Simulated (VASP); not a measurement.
# Zr2BAs (R-3m) in VASP: a series of runs

The runs below take Zr2BAs through single point, with PBE.

Program: VASP 6.6.1. These are calculated values, not measurements. Logs are shortened: lines on timing, memory, paths and dates and some standing lists are left out, and cuts for length are marked.

**1. The cell of the first run**

It takes space group R-3m (No. 166, trigonal). The conventional cell has a = 3.499 Å, b = 3.499 Å, c = 17.420 Å, α = 90.00°, β = 90.00°, γ = 120.00°. Zr (site symmetry 3m) has 3 As at 2.46 Å and 3 B at 2.51 Å as nearest neighbours. B (site symmetry -3m) is surrounded by 6 Zr at 2.51 Å. Around As (site symmetry -3m) lie 6 Zr at 2.46 Å.

The cell comes from a database or a generator and needn't be the stable form of this composition.

**2. Single point, PBE (N replaced by As, lengths x 1.057, strained and moved within the space group)**

File INCAR:

```
PREC     = Accurate       # precision mode
ENCUT    = 520            # plane-wave cutoff, eV
EDIFF    = 1E-6           # SCF threshold, eV
ISMEAR   = 0              # smearing method
SIGMA    = 0.1            # smearing width, eV
LREAL    = False          # projectors in reciprocal space
LASPH    = True           # aspherical terms in the spheres
NELM     = 100            # most SCF steps
ALGO     = Normal         # electronic algorithm
ISIF     = 2              # what is computed and relaxed
LWAVE    = False          # write WAVECAR
LCHARG   = True           # write CHGCAR
GGA      = PE             # functional
LELF     = True           # ELF
LVHAR    = True         
NBANDS   = 24             # bands
```

File KPOINTS:

```
regular mesh
0
Gamma
  15 15 15
```

File POSCAR:

```
Zr2BAs
1.0
    1.7494764231      1.0100606838      5.8065966048
   -1.7494764231      1.0100606838      5.8065966048
    0.0000000000     -2.0201213676      5.8065966048
Zr B As
2 1 1
Direct
    0.2524641800      0.2524641800      0.2524641800
    0.7475358200      0.7475358200      0.7475358200
    0.5000000000      0.5000000000      0.5000000000
    0.0000000000      0.0000000000      0.0000000000
```

Potentials or basis: VASP PAW PBE potentials, release 64 (Zr_sv, B, As).

The run is started by

```console
> cat potpaw_PBE.64/Zr_sv/POTCAR potpaw_PBE.64/B/POTCAR potpaw_PBE.64/As/POTCAR > POTCAR
> mpirun -np 1 vasp_std > vasp.out
```

OUTCAR:

```text
PREC = Accurate
   ENCUT = 520
   EDIFF = 1E-6
   ISMEAR = 0
   LREAL = False
   LASPH = True
   NELM = 100
   ISIF = 2
   GGA = PE

 ion  position               nearest neighbor table
   1  0.252  0.252  0.252-   4 2.46   4 2.46   4 2.46   3 2.51   3 2.51   3 2.51   2 3.47   2 3.47
                             2 3.47   2 3.61   2 3.61   2 3.61
   2  0.748  0.748  0.748-   4 2.46   4 2.46   4 2.46   3 2.51   3 2.51   3 2.51   1 3.47   1 3.47
                             1 3.47   1 3.61   1 3.61   1 3.61
   3  0.500  0.500  0.500-   1 2.51   2 2.51   1 2.51   1 2.51   2 2.51   2 2.51
   4  0.000  0.000  0.000-   2 2.46   1 2.46   2 2.46   2 2.46   1 2.46   1 2.46

  LATTYP: Found a trigonal (rhomboedric) cell.
 ALAT       =     6.1479634409
 COS(alpha) =     0.8380490010

  Lattice vectors:

 A1 = (   1.7494764231,   1.0100606838,   5.8065966048)
 A2 = (  -1.7494764231,   1.0100606838,   5.8065966048)
 A3 = (   0.0000000000,  -2.0201213676,   5.8065966048)

Analysis of symmetry for initial positions (statically):
=====================================================================
 Subroutine PRICEL returns:
 Original cell was already a primitive cell.

 Routine SETGRP: Setting up the symmetry group for a
 trigonal (rhombohedral) supercell.

 Subroutine GETGRP returns: Found 12 space group operations
 (whereof 12 operations were pure point group operations)
 out of a pool of 12 trial point group operations.

The static configuration has the point symmetry D_3d.

Analysis of symmetry for dynamics (positions and initial velocities):
=====================================================================
 Subroutine PRICEL returns:
 Original cell was already a primitive cell.

 Routine SETGRP: Setting up the symmetry group for a
 trigonal (rhombohedral) supercell.

 Subroutine GETGRP returns: Found 12 space group operations
 (whereof 12 operations were pure point group operations)
 out of a pool of 12 trial point group operations.

The dynamic configuration has the point symmetry D_3d.

 Subroutine INISYM returns: Found 12 space group operations
 (whereof 12 operations are pure point group operations),
 and found     1 'primitive' translations

----------------------------------------------------------------------------------------

                                     Primitive cell

  volume of cell :      61.5642

[... 87 lines left out ...]
   LNONCOLLINEAR =      F non collinear calculations
   LSORBIT =      F    spin-orbit coupling
   LASPH  =      T    aspherical Exc in radial PAW
   ENCUT  =  520.0 eV  38.22 Ry    6.18 a.u.  11.43 11.43 11.43*2*pi/ulx,y,z
   NELM   =    100;   NELMIN=  2; NELMDL= -5     # of ELM steps
   EDIFF  = 0.1E-05   stopping-criterion for ELM
   LREAL  =      F    real-space projection
   EDIFFG = 0.1E-04   stopping-criterion for IOM
   NSW    =      0    number of steps for IOM
   IBRION =     -1    ionic relax: 0-MD 1-quasi-New 2-CG
   NFREE  =      0    steps in history (QN), initial steepest desc. (CG)
   ISIF   =      2    stress and relaxation
   ISYM   =      2    0-nonsym 1-usesym 2-fastsym
   POTIM  = 0.5000    time-step for ionic-motion
   TEBEG  =    0.0;   TEEND  =   0.0 temperature during run
   PSTRESS=    0.0 pullay stress
   NELECT =      32.0000    total number of electrons
   NUPDOWN=      -1.0000    fix difference up-down
   EMIN   =  10.00;   EMAX   =-10.00  energy-range for DOS
   EFERMI =   0.00;   METHOD = LEGACY
   ISMEAR =     0;   SIGMA  =   0.10  broadening in eV -4-tet -1-fermi 0-gaus
   EFERMI_NEDOS =   21; number of points for ismear=-14 and -15
   IALGO  =     38    algorithm
   IMIX   =      4    mixing-type and parameters
     AMIX     =   0.40;   BMIX     =  1.00
     AMIX_MAG =   1.60;   BMIX_MAG =  1.00
  volume/ion in A,a.u.               =      15.39       103.86
  Fermi-wavevector in a.u.,A,eV,Ry     =   1.316281  2.487411 23.573401  1.732596
  Thomas-Fermi vector in A             =   2.446404
   LORBIT       =      0    0 simple, 1 ext, 2 COOP (PROOUT), +10 PAW based schemes
   GGA     = PE    functional components
   LHFCALC =     F    Hartree Fock is set to
   AEXX    =    0.0000 exact exchange contribution
   IVDW    =     0    specifies the selected vdW correction
   LEPSILON=     F    determine dielectric tensor
   LRPA    =     F    only Hartree local field effects (RPA)
 non-spin polarized calculation
 Gauss-broadening in eV      SIGMA  =   0.10
  energy-cutoff  :      520.00
  volume of cell :       61.56
 maximum number of plane-waves:      1701
 NGX is ok and might be reduce to    48
   NGX = 23   NGY = 23   NGZ = 23

 number of electron      32.0000000 magnetization

 Free energy of the ion-electron system (eV)
  ---------------------------------------------------
  ext. energy  EPLUGINS =         0.00000000
  ---------------------------------------------------
  free energy    TOTEN  =       -30.10771297 eV

  energy without entropy =      -30.10339072  energy(sigma->0) =      -30.10555185

 E-fermi :   9.7266     XC(G=0): -11.7986

 val. band max:        9.7246413676   @ k =   0.0667   0.0000  -0.0000
 cond. band min:       9.7323658324   @ k =  -0.4667   0.4667   0.0000
 fundamental gap:      0.0077244648
 Fermi energy:         9.7266142628

 k-point     1 :       0.0000    0.0000    0.0000
  band No.  band energies     occupation
      1     -38.7670      2.00000
      2     -38.7113      2.00000
      3     -17.2851      2.00000
      4     -16.7439      2.00000
      5     -16.7439      2.00000
      6     -16.7077      2.00000
[... 637 lines left out ...]
     23      13.9822      0.00000
     24      14.8287      0.00000

 [... further k-points ...]
[... 5 lines left out ...]
  --------------------------------------------------------------------------------------
  -------------------------------------------------------------------------------------
  Total       11.1325473     11.1325473      9.3155859      0.0000000     -0.0000000      0.0000000
  in kB      289.7187921    289.7187921    242.4333087      0.0000000     -0.0000000      0.0000000
  external PRESSURE =     273.9569643 kB  Pullay stress =       0.0000000 kB

 VOLUME and BASIS-vectors are now :
 -----------------------------------------------------------------------------
  energy-cutoff  :      520.00
  volume of cell :       61.56
      direct lattice vectors                 reciprocal lattice vectors
     1.749476423  1.010060684  5.806596605     0.285799793  0.165006588  0.057405974
    -1.749476423  1.010060684  5.806596605    -0.285799793  0.165006588  0.057405974
     0.000000000 -2.020121368  5.806596605     0.000000000 -0.330013175  0.057405974

 POSITION                                       TOTAL-FORCE (eV/Angst)
 -----------------------------------------------------------------------------------
      0.00000      0.00000      4.39787         0.000000     -0.000000     -5.808720
      0.00000      0.00000     13.02192         0.000000     -0.000000      5.808720
      0.00000      0.00000      8.70989        -0.000000      0.000000      0.000000
      0.00000      0.00000      0.00000         0.000000      0.000000      0.000000
 -----------------------------------------------------------------------------------
    total drift:                               -0.000000     -0.000000      0.000000

  FREE ENERGIE OF THE ION-ELECTRON SYSTEM (eV)
  ---------------------------------------------------
  free  energy   TOTEN  =       -30.1077129745 eV

  energy  without entropy=      -30.1033907233  energy(sigma->0) =      -30.10555185
```

stdout:

```text
POSCAR found type information on POSCAR ZrB As
 POSCAR found :  3 types and       4 ions
 scaLAPACK will be used
 LDA part: xc-table for (Slater+PW92), standard interpolation
 POSCAR, INCAR and KPOINTS ok, starting setup
 FFT: planning ... GRIDC
 FFT: planning ... GRID_SOFT
 FFT: planning ... GRID
 WAVECAR not read
 entering main loop
```

It took 17 min on 1 thread of Intel Xeon Platinum 8259CL at 2.50GHz (Skylake/Cascade Lake), shared host; peak memory 0.71 GiB.

Results:

```yaml
Free_energy: -30.1077 eV
Pressure: 27.4 GPa
Largest_force: 5.809 eV/Å
Band_gap_on_the_k_mesh: none (metal or under the smearing width)
```

Forces in eV/Å, atoms in the order of the input:
```
Zr   0.000  0.000 -5.809
Zr   0.000  0.000  5.809
B    0.000  0.000  0.000
As   0.000  0.000  0.000
```

Caveat: so large a pressure means that the cell lies far from this level's equilibrium, or that cutoff or potentials fall short; forces of over 1 eV/Å show positions far from the minimum, so gaps and moduli don't describe the material at rest.

**3. Single point, PBE (N replaced by As, lengths x 1.057, strained and moved within the space group)**

File INCAR:

```
  PREC = Accurate
  ENCUT = 520
  EDIFF = 1E-6
  ISMEAR = 0
  SIGMA = 0.1
  LREAL = F
  LASPH = T
  NELM = 100
  ALGO = Normal
  ISIF = 2
  LWAVE = F
  LCHARG = T
  GGA = PE
  LELF = T
  LVHAR = T
  NBANDS = 24
```

File KPOINTS:

```
regular mesh
0
Gamma
  6 6 6
```

POSCAR is that of step 2.

Potentials or basis: VASP PAW PBE potentials, release 64 (Zr_sv, B, As).

The run is started by

```console
> cat potpaw_PBE.64/Zr_sv/POTCAR potpaw_PBE.64/B/POTCAR potpaw_PBE.64/As/POTCAR > POTCAR
> mpirun -np 1 vasp_std > vasp.out
```

Wall time 1.8 min (1 thread of Intel Xeon Platinum 8259CL at 2.50GHz (Skylake/Cascade Lake), shared host); peak memory 0.34 GiB.

The run converged. Its results:

- Free energy: -30.0875 eV
- Pressure: 27.2 GPa
- Largest force: 5.787 eV/Å
- Band gap on the k mesh: none (metal or under the smearing width)

Forces on the atoms (eV/Å):
```
Zr   0.000  0.000 -5.787
Zr   0.000  0.000  5.787
B    0.000  0.000  0.000
As   0.000  0.000  0.000
```

Stress tensor (GPa, compression positive):
```
29.30  0.00  0.00
 0.00 29.30  0.00
 0.00  0.00 23.12
```

Levels at points of the mesh, in eV from the Fermi level:
| k point | band 14 | band 15 | band 16 | band 17 | band 18 | band 19 |
| --- | --- | --- | --- | --- | --- | --- |
| (0.00, 0.00, 0.00) | -0.07 | 0.06 | 0.06 | 1.30 | 1.30 | 1.79 |
| (0.50, 0.00, 0.00) | -3.19 | -2.29 | -0.69 | 0.78 | 1.45 | 3.52 |
| (0.50, 0.50, 0.00) | -2.48 | -2.04 | 0.28 | 0.62 | 2.74 | 3.21 |
| (0.50, 0.50, 0.50) | -2.25 | -0.93 | -0.93 | 0.94 | 0.94 | 1.97 |

Caveat: so large a pressure means that the cell lies far from this level's equilibrium, or that cutoff or potentials fall short; forces of over 1 eV/Å show positions far from the minimum, so gaps and moduli don't describe the material at rest.
